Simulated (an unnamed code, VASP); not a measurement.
**InSbN2 in two plane-wave programs**

Aim: how closely do two programs agree when they are given the same cell, functional and k mesh? The cell is invented: As first built, before any earlier steps moved the atoms: it takes the InGaN2 structure with some of its atoms replaced by other elements, volume scaled by an estimate. It may not be a known or stable phase. The cell comes out of the VASP series on this material, whose earlier steps may have relaxed, scaled or displaced it; both programs get it as it stands.

Calculated with the unnamed code; plane waves, with VASP 6.6.1 beside it; relaxation of cell and atoms at LDA.

### 1. Set-up

It takes space group P3m1 (No. 156, trigonal). Conventional cell: a = 3.801 Å, b = 3.801 Å, c = 5.165 Å, α = 90.00°, β = 90.00°, γ = 120.00°. Nearest to Sb lie 4 N at 2.13 to 2.21 Å. Nearest to In lie 4 N at 2.25 to 2.26 Å. Nearest to N lie 1 Sb at 2.13 Å and 3 In at 2.26 Å. Nearest to N lie 3 Sb at 2.21 Å and 1 In at 2.25 Å. As first built, before any earlier steps moved the atoms: sites of the InGaN2 structure (space group 156) filled with other elements, volume scaled by an estimate. Farther neighbours and most contacts between anions are not listed.

Structure file:

```xyz
4
Lattice="3.8009 0.0000 0.0000 -1.9004 3.2917 0.0000 0.0000 0.0000 5.1650" Properties=species:S:1:pos:R:3 pbc="T T T"
Sb    1.9004    1.0972    2.7368
In    0.0000    0.0000    0.0756
N     1.9004    1.0972    0.6118
N     0.0000    0.0000    2.9887
```

### 2. VASP: relaxation of cell and atoms, LDA

The relaxed volume is the usual yardstick between codes: its relative difference is about their pressure difference at one cell divided by the bulk modulus.

Lines of VASP's logs that name or quote its potential files are left out.

File INCAR:

```
SYSTEM = InSbN2
PREC = Accurate
ENCUT = 520
EDIFF = 1E-06
NELM = 100
ISMEAR = 0
SIGMA = 0.05
LREAL = .FALSE.
ALGO = Normal
GGA = CA
NBANDS = 20
LORBIT = 11
LWAVE = .FALSE.
LCHARG = .FALSE.
KPAR = 2
IBRION = 2
NSW = 60
ISIF = 3
EDIFFG = -0.01
```

File POSCAR:

```
InSbN2
1.0
    3.8008984152      0.0000000000      0.0000000000
   -1.9004492076      3.2916735685      0.0000000000
    0.0000000000      0.0000000000      5.1649869676
Sb In N
1 1 2
Direct
    0.6666666700      0.3333333300      0.5298732512
    0.0000000000      0.0000000000      0.0146285305
    0.6666666700      0.3333333300      0.1184423622
    0.0000000000      0.0000000000      0.5786548561
```

File KPOINTS:

```
Automatic mesh
0
Gamma
6 6 4
0 0 0
```

Potentials, in the order of the species: Sb, In_d and N (LDA family, release 64).

Command:

```sh
$ mpirun -np 2 vasp_std
```

Numbers of over 12 decimals in the logs are rounded to 6 here.

Output:

```text
[banner, memory and clock lines left out]
running    2 mpi-ranks, on    1 nodes
 distrk:  each k-point on    1 cores,    2 groups
 distr:  one band on    1 cores,    1 groups

 POSCAR found type information on POSCAR SbInN
 POSCAR found :  3 types and       4 ions
 LDA part: xc-table for (Slater(with rela. corr.)+CA(PZ))
 , standard interpolation
 POSCAR, INCAR and KPOINTS ok, starting setup
 FFT: planning ... GRIDC
 FFT: planning ... GRID_SOFT
 FFT: planning ... GRID
 WAVECAR not read
 entering main loop
       N       E                     dE             d eps       ncg     rms          rms(c)
DAV:   1     0.237598850343E+03    0.23760E+03   -0.12696E+04   960   0.154E+03
DAV:   2     0.124669119919E+01   -0.23635E+03   -0.22596E+03  1108   0.380E+02
DAV:   3    -0.271658973878E+02   -0.28413E+02   -0.27518E+02  1176   0.126E+02
DAV:   4    -0.285542416443E+02   -0.13883E+01   -0.13740E+01  1164   0.286E+01
DAV:   5    -0.286078283358E+02   -0.53587E-01   -0.53504E-01  1352   0.559E+00    0.127E+01
DAV:   6    -0.247823224608E+02    0.38255E+01   -0.23657E+01  1436   0.475E+01    0.871E+00
DAV:   7    -0.246009291650E+02    0.18139E+00   -0.18709E+00  1092   0.124E+01    0.296E+00
DAV:   8    -0.245616008044E+02    0.39328E-01   -0.32719E-01  1252   0.413E+00    0.927E-01
DAV:   9    -0.245446097823E+02    0.16991E-01   -0.39012E-02  1492   0.235E+00    0.387E-01
DAV:  10    -0.245434929107E+02    0.11169E-02   -0.49415E-03  1180   0.558E-01    0.193E-01
DAV:  11    -0.245433466094E+02    0.14630E-03   -0.32232E-03  1284   0.486E-01    0.904E-02
DAV:  12    -0.245432903949E+02    0.56214E-04   -0.20873E-04  1276   0.137E-01    0.661E-02
DAV:  13    -0.245432672065E+02    0.23188E-04   -0.87696E-05  1300   0.936E-02    0.150E-02
DAV:  14    -0.245432652099E+02    0.19966E-05   -0.28754E-05  1368   0.428E-02    0.112E-02
DAV:  15    -0.245432651842E+02    0.25702E-07   -0.10824E-06   736   0.854E-03
   1 F= -.24543265E+02 E0= -.24542813E+02  d E =-.245433E+02
[... from here on, the cycles between the ionic steps are left out ...]
   2 F= -.24543992E+02 E0= -.24543541E+02  d E =-.727047E-03
   3 F= -.24544009E+02 E0= -.24543558E+02  d E =-.744237E-03
   4 F= -.24544350E+02 E0= -.24543899E+02  d E =-.340925E-03
   5 F= -.24544376E+02 E0= -.24543924E+02  d E =-.366659E-03
   6 F= -.24544558E+02 E0= -.24544107E+02  d E =-.182150E-03
   7 F= -.24544602E+02 E0= -.24544150E+02  d E =-.225830E-03
   8 F= -.24544647E+02 E0= -.24544195E+02  d E =-.450844E-04
 trial-energy change:   -0.000045  1 .order   -0.000045   -0.000123    0.000034
 step:   0.9722(harm=  0.9722)  dis= 0.00163  next Energy=   -24.544650 (dE=-0.485E-04)
 bond charge predicted
       N       E                     dE             d eps       ncg     rms          rms(c)
DAV:   1    -0.245446465820E+02    0.84085E-06   -0.23880E-03   984   0.379E-01    0.179E-02
DAV:   2    -0.245446510320E+02   -0.44500E-05   -0.75565E-05  1160   0.721E-02    0.524E-03
DAV:   3    -0.245446507143E+02    0.31773E-06   -0.39556E-06  1016   0.323E-02
   9 F= -.24544651E+02 E0= -.24544199E+02  d E =-.488035E-04
 curvature:  -0.83 expect dE=-0.369E-05 dE for cont linesearch -0.913E-07
 trial: gam= 0.03260 g(F)=  0.439E-05 g(S)=  0.724E-07 ort =-0.433E-05 (trialstep = 0.119E+01)
 search vector abs. value=  0.436E-05
 reached required accuracy - stopping structural energy minimisation
```

Parts of OUTCAR (step 2):

```text
ion  position               nearest neighbor table
   1  0.667  0.333  0.530-   3 2.13   4 2.21   4 2.21   4 2.21   2 3.33   2 3.33   2 3.33   2 3.45
                             2 3.45   2 3.45
   2  0.000  0.000  0.015-   4 2.25   3 2.26   3 2.26   3 2.26   1 3.33   1 3.33   1 3.33   1 3.45
                             1 3.45   1 3.45
   3  0.667  0.333  0.118-   1 2.13   2 2.26   2 2.26   2 2.26
   4  0.000  0.000  0.579-   1 2.21   1 2.21   1 2.21   2 2.25

  LATTYP: Found a hexagonal cell.
 ALAT       =     3.8008984152
 C/A-ratio  =     1.3588858221

 Subroutine GETGRP returns: Found  6 space group operations
 (whereof  6 operations were pure point group operations)

The static configuration has the point symmetry C_3v.

 Found     24 irreducible k-points:

   k-points           NKPTS =     24   k-points in BZ     NKDIM =     24   number of bands    NBANDS=     20

   dimension x,y,z NGX =    28 NGY =   28 NGZ =   40
   dimension x,y,z NGXF=    56 NGYF=   56 NGZF=   80

   ENCUT  =  520.0 eV  38.22 Ry    6.18 a.u.   7.07  7.07  9.60*2*pi/ulx,y,z

   NELECT =      28.0000    total number of electrons

 k-points in reciprocal lattice and weights: Automatic mesh
   0.00000000  0.00000000  0.00000000       0.007
   0.16666667  0.00000000  0.00000000       0.042
   0.33333333  0.00000000  0.00000000       0.042
   0.50000000  0.00000000  0.00000000       0.021
   0.16666667  0.16666667  0.00000000       0.042
   0.33333333  0.16666667  0.00000000       0.083
   0.33333333  0.33333333  0.00000000       0.014
   0.00000000  0.00000000  0.25000000       0.014
   0.16666667  0.00000000  0.25000000       0.042
[...]
0.33333333  0.16666667  0.50000000       0.083
   0.33333333  0.33333333  0.50000000       0.014

 average (electrostatic) potential at core
       1 -85.9642       2 -92.9917       3 -60.8950       4 -60.7611

 E-fermi :   8.2333

 k-point     1 :       0.0000    0.0000    0.0000
  band No.  band energies     occupation
    ...
     11       3.7848      2.00000
     12       5.5657      2.00000
     13       5.6730      2.00000
     14       5.6730      2.00000
     15       6.9307      2.00000
     16      11.0834      0.00000
     17      11.0834      0.00000
     18      13.1015      0.00000
     19      14.6986      0.00000
     20      14.6986      0.00000

 k-point     2 :       0.1667    0.0000    0.0000
  band No.  band energies     occupation
    ...
     11       3.8084      2.00000
     12       5.3690      2.00000
     13       5.5079      2.00000
     14       6.0565      2.00000
     15       8.0497      2.00000
     16      10.4675      0.00000
     17      11.8227      0.00000
     18      12.8816      0.00000
     19      13.6551      0.00000
     20      14.9698      0.00000

 k-point     3 :       0.3333    0.0000    0.0000
  band No.  band energies     occupation
    ...
     10       2.4486      2.00000
     11       2.7349      2.00000
     12       4.7085      2.00000
     13       5.1425      2.00000
     14       6.7501      2.00000
     15       9.1168      0.00000
     16      10.7975      0.00000
     17      11.9781      0.00000
     18      13.1146      0.00000
     19      13.3378      0.00000
    ...

  Total        0.0016696      0.0016696      0.0006566     -0.0000000      0.0000000     -0.0000000
  in kB        0.0413716      0.0413715      0.0162711     -0.0000000      0.0000000     -0.0000000
  external PRESSURE =       0.0330047 kB  Pullay stress =       0.0000000 kB

  energy-cutoff  :      520.00
  volume of cell :       64.66
      direct lattice vectors                 reciprocal lattice vectors
     3.792256544  0.000000000 -0.000000000     0.263695240  0.152244565  0.000000000
    -1.896128272  3.284189495  0.000000000    -0.000000000  0.304489129  0.000000000
    -0.000000000 -0.000000000  5.191464367     0.000000000 -0.000000000  0.192623878

 POSITION                                       TOTAL-FORCE (eV/Angst)
 -----------------------------------------------------------------------------------
      1.89613      1.09473      2.74122         0.000000      0.000000     -0.001387
     -0.00000     -0.00000      0.06877        -0.000000     -0.000000      0.003845
      1.89613      1.09473      0.62586         0.000000      0.000000     -0.007200
     -0.00000     -0.00000      3.00986        -0.000000     -0.000000      0.004742
 -----------------------------------------------------------------------------------
    total drift:                               -0.000014      0.000025     -0.000646

  FREE ENERGIE OF THE ION-ELECTRON SYSTEM (eV)
  ---------------------------------------------------
  free  energy   TOTEN  =       -24.5446507143 eV

  energy  without entropy=      -24.5437473063  energy(sigma->0) =      -24.54419901

 reached required accuracy - stopping structural energy minimisation

 total charge
# of ion       s       p       d       tot
------------------------------------------
    1        1.249   1.044   0.114   2.407
    2        0.779   0.651   9.955  11.384
    3        1.256   2.317   0.000   3.573
    4        1.332   2.269   0.000   3.601
--------------------------------------------------
tot          4.616   6.280  10.069  20.965

[... 3 further parts left out ...]
```

### 3. The unnamed code: relaxation of cell and atoms, LDA

The unnamed code runs on its default PAW (the set named soft_2) files.

The same cell, functional (in two slightly different forms), mesh and smearing now go to the unnamed code, which takes its cutoff from its data sets.

File input.yaml:

```yaml
crystal:
  lattice:
    - [3.8008984152, 0.0, 0.0]
    - [-1.9004492076, 3.2916735685, 0.0]
    - [0.0, 0.0, 5.1649869676]
  atoms:
    - { symbol: Sb, position: [0.66666667, 0.33333333, 0.5298732512] }
    - { symbol: In, position: [0.0, 0.0, 0.0146285305] }
    - { symbol: "N", position: [0.66666667, 0.33333333, 0.1184423622] }
    - { symbol: "N", position: [0.0, 0.0, 0.5786548561] }
hamiltonian:
  xc: lda
  pseudopotentials: { kind: paw }
kpoints:
  mp_grid: { grid: [6, 6, 4] }
scf:
  occupations: { method: gaussian, width: 0.05 }
relax:
  f_tol: 0.01
  max_steps: 60
  cell: { stress_tol: 0.05 }
output:
  forces: true
  stress: true
```

Command:

```sh
$ dft run input.yaml --threads 4 --pin off --max-ram 9216MiB --backend cpu --events-out ev --progress --plain --runs-dir out
```

Output:

```text
Engine: dft, aarch64-unknown-linux-gnu
Pseudopotentials: kind: paw
Pseudopotential: Sb, paw, valence charge 15, recommended cutoff 420 eV (normal), Sb.paw
Pseudopotential: In, paw, valence charge 13, recommended cutoff 420 eV (normal), In.paw
Pseudopotential: N, paw, valence charge 5, recommended cutoff 420 eV (normal), N.paw
Functional definition: SPW92
  exchange = slater_x
  correlation = pw_c
Crystal: 4 atoms, lattice volume = 64.621 Å³
Basis set: ecut = 420 eV, 1265 PW (Γ)
Bands: 23, of which v1, the nominal top of the filled ones, is band 19 counted from 1 (18 counted from 0)
Symmetry: 6 space group operations
Space group: P3m1 (ITA 156), of the structure as read, at distance tolerance 4.0e-5 Å
k-points: 24 of 144 (time reversal used)
Non-local potential: Sb, projectors of the file, l = 0: 2, l = 1: 2, l = 2: 2, l = 3: 2
Non-local potential: In, projectors of the file, l = 0: 2, l = 1: 2, l = 2: 2, l = 3: 2
Non-local potential: N, projectors of the file, l = 0: 2, l = 1: 2, l = 2: 1
PAW form: soft (Blöchl's): semilocal exchange-correlation on the pseudo side does not see the compensation charge
PAW frozen core: Sb, regenerated for the run's functional, and the local potential with it (the file was generated under x = pbe(κ = 0.804, μ = 0.219515), c = pbe(β = 0.066725))
PAW frozen core: In, regenerated for the run's functional, and the local potential with it (the file was generated under x = pbe(κ = 0.804, μ = 0.219515), c = pbe(β = 0.066725))
PAW frozen core: N, regenerated for the run's functional, and the local potential with it (the file was generated under x = pbe(κ = 0.804, μ = 0.219515), c = pbe(β = 0.066725))
PAW one-centre angular grid: Sb, 590 points (default); XC on 64 Gauss nodes
PAW one-centre angular grid: In, 590 points (default); XC on 64 Gauss nodes
PAW one-centre angular grid: N, 110 points (default); XC on 64 Gauss nodes
Initial density: superposition of atomic densities (neutral atoms: chi_scale 0, normalization atom), corrected by the library's trained network
Initial wavefunctions: pseudopotential atomic-orbital guess
Functional: x = slater, c = lda
SCF iter   1: F=—  HF=-12538.982513 eV  |F-HF|=—  |Δ(HF+E_count)|=         —  Δρ=1.63e-2  dr2=1.93e-1  ethr=1.77e-3  ⟨swp⟩=6.1  Hψ=2688  notcnv=0
preconditioner: auto → Resta (q_TF=auto, 2.497 Å⁻¹)  ε∞=4.7  [insulator: Δε(μ)=0.356 eV  Ē_g=12.703 eV  σ=0.050 eV  W_gap=0.87  n_scr=22 (ndim 8)  ℏωp=24.4 eV  f_vac=0.010  D(μ)=0.72/eV (n_scr^D=2)  ε∞_Penn≈4.7]
SCF iter   2: F=—  HF=-12538.942861 eV  |F-HF|=—  |Δ(HF+E_count)|=   3.97e-2  Δρ=6.88e-3  dr2=3.51e-2  ethr=5.09e-4  ⟨swp⟩=2.0  Hψ=831  notcnv=0  defer=3
SCF iter   3: F=—  HF=-12538.934056 eV  |F-HF|=—  |Δ(HF+E_count)|=   8.80e-3  Δρ=1.27e-3  dr2=1.35e-3  ethr=9.25e-5  ⟨swp⟩=2.0  Hψ=781  notcnv=0  defer=3
SCF iter   4: F=—  HF=-12538.933603 eV  |F-HF|=—  |Δ(HF+E_count)|=   4.53e-4  Δρ=2.65e-4  dr2=5.86e-5  ethr=3.56e-6  ⟨swp⟩=2.0  Hψ=747  notcnv=0  defer=3
SCF iter   5: F=—  HF=-12538.933584 eV  |F-HF|=—  |Δ(HF+E_count)|=   1.91e-5  Δρ=7.23e-5  dr2=8.20e-6  ethr=1.54e-7  ⟨swp⟩=2.0  Hψ=892  notcnv=0  defer=2
SCF iter   6: F=—  HF=-12538.933582 eV  |F-HF|=—  |Δ(HF+E_count)|=   2.04e-6  Δρ=2.15e-5  dr2=7.11e-7  ethr=2.16e-8  ⟨swp⟩=2.1  Hψ=705  notcnv=0  defer=2
SCF iter   7: F=-12538.933582 eV  HF=-12538.933582 eV  |F-HF|=7.64e-9  |Δ(HF+E_count)|=   1.31e-7  Δρ=5.63e-6  dr2=2.32e-8  ethr=2.63e-10  ⟨swp⟩=5.0  Hψ=2077  notcnv=0
SCF 1 converged in 7 iterations: F = -12538.933582 eV  dr2 = 2.32e-8
  greatest PAW one-centre occupation: 0.998 electrons in one spin orbital (limit 2), on the Sb atom at site 0 (counted from 0), in its partial waves of l = 2
relax step   1: F+E_penalty+E_count = -12538.93358187 eV  Δ(F+E_penalty+E_count) = +0.000e0 eV  max|allowed force component| = 2.206e-1 eV/Å  Δτ_max = 0.0000 Å  P = -0.511 GPa  Ω = 64.621 Å³  (7 SCF iters, dr2 threshold 1.00e-7 eV, accepted)
[...]
relax step   2: F+E_penalty+E_count = -12538.93574781 eV  Δ(F+E_penalty+E_count) = -2.166e-3 eV  max|allowed force component| = 1.078e-1 eV/Å  Δτ_max = 0.0160 Å  P = -0.092 GPa  Ω = 64.554 Å³  energy of the carried Pulay correction = +1.786e-4 eV  (5 SCF iters, dr2 threshold 4.00e-7 eV, accepted)
[...]
relax step   3: F+E_penalty+E_count = -12538.93657864 eV  Δ(F+E_penalty+E_count) = -8.308e-4 eV  max|allowed force component| = 4.320e-2 eV/Å  Δτ_max = 0.0097 Å  P = +0.055 GPa  Ω = 64.473 Å³  energy of the carried Pulay correction = +3.987e-4 eV  (5 SCF iters, dr2 threshold 4.00e-7 eV, accepted)
[...]
relax step   4: F+E_penalty+E_count = -12538.93666290 eV  Δ(F+E_penalty+E_count) = -8.426e-5 eV  max|allowed force component| = 2.152e-2 eV/Å  Δτ_max = 0.0028 Å  P = +0.002 GPa  Ω = 64.498 Å³  energy of the carried Pulay correction = +3.318e-4 eV  (4 SCF iters, dr2 threshold 1.17e-7 eV, accepted)
[...]
relax step   5: F+E_penalty+E_count = -12538.93667484 eV  Δ(F+E_penalty+E_count) = -1.193e-5 eV  max|allowed force component| = 2.409e-3 eV/Å  Δτ_max = 0.0020 Å  P = +0.003 GPa  Ω = 64.512 Å³  energy of the carried Pulay correction = +2.944e-4 eV  (4 SCF iters, dr2 threshold 3.12e-8 eV, accepted)
[...]
relax step   6: F+E_penalty+E_count = -12538.93622245 eV  Δ(F+E_penalty+E_count) = +4.524e-4 eV  max|allowed force component| = 2.400e-3 eV/Å  Δτ_max = 0.0000 Å  P = +0.000 GPa  Ω = 64.512 Å³  stress off target by 2.97e-3 GPa  SCF on the basis re-selected at this cell (its energy is not comparable with the rows above)  (5 SCF iters)
basis re-selected at this cell: Δ(F+E_penalty+E_count) = +4.524e-4 eV, ΔP = -0.003 GPa vs the last step (what re-selecting the basis moved, of the pressure what is left beyond the Pulay correction that the steps carried, after the strain that the cell walked since its last selection, with what the two solves' SCF thresholds leave and, on support functions, any second-order correction that the steps lacked; it is no m [...]
SCF converged after 5 iterations
Free energy (F): -12538.936222 eV
Harris-Foulkes:  -12538.936222 eV  (|F-HF|=2.36e-11)
Internal energy: -12538.935319 eV  (E = F + TS)
E sigma→0 (E₀):  -12538.935771 eV
Entropy (-TS):   -0.000903 eV (-0.226 meV/atom)
Fermi energy:    11.204858 eV
--- Per-component energies (eV) ---
  E_band       = -148.603108
  E_kinetic    = 709.620213
  E_local      = -2959.959176  (includes V_loc(G=0)·N_el)
  E_nonlocal   = 834.610677
  E_hartree    = 1229.028099
  E_xc         = -469.285124
  E_vxc        = -349.206718  (∫ρ·V_xc dr)
  E_paw        = -8679.809763  (= ΣΔE_a)
  E_vpaw       = -841.724557  (= ΣTr[D̂ρ^β])
  E_aug_tail   = 0.000191  (compensation charges beyond the density's cutoff)
  E_ewald      = -3204.143884
  E_core_change = 1.003448  (= ΣΔE_core)
  E_smearing   = -0.000903  (= −TS)
  E_closure    = -0.000000  (closes the sum)
  Σ components = -12538.936222   (vs F -12538.936222, Δ=0.00e0)
--- Forces (eV/Å), atoms counted from 1 ---
  atom   1  Sb     0.00000000    -0.00000000    -0.00205987
  atom   2  In     0.00000000    -0.00000000    -0.00175073
  atom   3  N      0.00000000    -0.00000000     0.00239944
  atom   4  N     -0.00000000     0.00000000     0.00140753
  max |Σ_I F_I| component: 3.62e-6 eV/Å
--- Stress (GPa, compression-positive) ---
        0.001487      -0.000000       0.000000
       -0.000000       0.001487       0.000000
        0.000000       0.000000      -0.002971
  P = ⅓ Tr σ = 0.0000 GPa (0.000 kbar)
--- Relaxed structure (5 steps of the walk, 5 accepted, 1 SCFs on fresh bases) ---
  F+E_penalty+E_count = -12538.93622245 eV   max|allowed force component| = 2.400e-3 eV/Å   (the final SCF, on the basis selected at the relaxed cell)
  cell:  # Å, volume = 64.5116 Å³
    - [3.789375, 0, -6.620656121194151e-19]
    - [-1.894688, 3.281695, 4.965492090895541e-19]
    - [-8.996717124807036e-19, 2.597128526915218e-19, 5.187663]
  atoms:
    - { symbol: Sb, position: [0.666667, 0.333333, 0.527355] }
    - { symbol: In, position: [-9.046770902454479e-18, -1.8585752090162303e-17, 0.013216] }
    - { symbol: N, position: [0.666667, 0.333333, 0.120992] }
    - { symbol: N, position: [-9.452284043667602e-18, -1.8423546833677054e-17, 0.580035] }
```

It took 4.3 s on 4 threads of Arm Neoverse V2, shared host; peak memory 0.41 GiB; 15 s of CPU time.

### 4. Comparison

Known differences besides the PAW data sets themselves: the two LDA forms differ slightly; both relaxations stop at a tolerance, which leaves soft axes loose, and VASP keeps its plane-wave basis; the data sets hold 38 valence electrons in the unnamed code (default PAW (the set named soft_2) files) and 28 in VASP; the cutoff is 420 eV in the unnamed code and 520 eV in VASP; the unnamed code makes its cores anew for this functional, VASP keeps those of its LDA data sets; the unnamed code adds a Pulay correction to the stress that steers its cell, VASP none. Total energies have different zeros and are not compared.

Both answers:

```tsv
quantity	unnamed code	VASP	difference
volume (Å³)	64.51	64.66	-0.22 %
edge a after relaxation, in the typed setting (Å)	3.789	3.792	-0.08 %
edge c after relaxation, in the typed setting (Å)	5.188	5.191	-0.07 %
```

The walks stopped with 0.00 GPa left in the unnamed code and 0.00 GPa in VASP; each walk ends within a tolerance, so the volume difference is uncertain by about these residues over the bulk modulus, most in soft cells.

### 5. Summary of results

```json
{
 "difference in volume (relaxation of cell and atoms, LDA)": "-0.22 %"
}
```

The difference in volume is -0.22 % (relaxation of cell and atoms, LDA), within the 1.2 % picked in this series as the mark of a large difference, as far as the stopping tolerances let one tell. How closely two codes agree says nothing of how well the functional describes the real material.

[Lines on the potential files, build, host, timing and source positions are cut from VASP's logs without a mark.]

[Logs are printed without paths, hosts, clocks, repeated set-up lines and the standing remarks that a program may print on its own settings, such as how far it seeks lower states.]

[Hosts, paths, dates, database ids (printed as entryN), source tags and the programs' standing remarks are cut or masked in the printed files.]
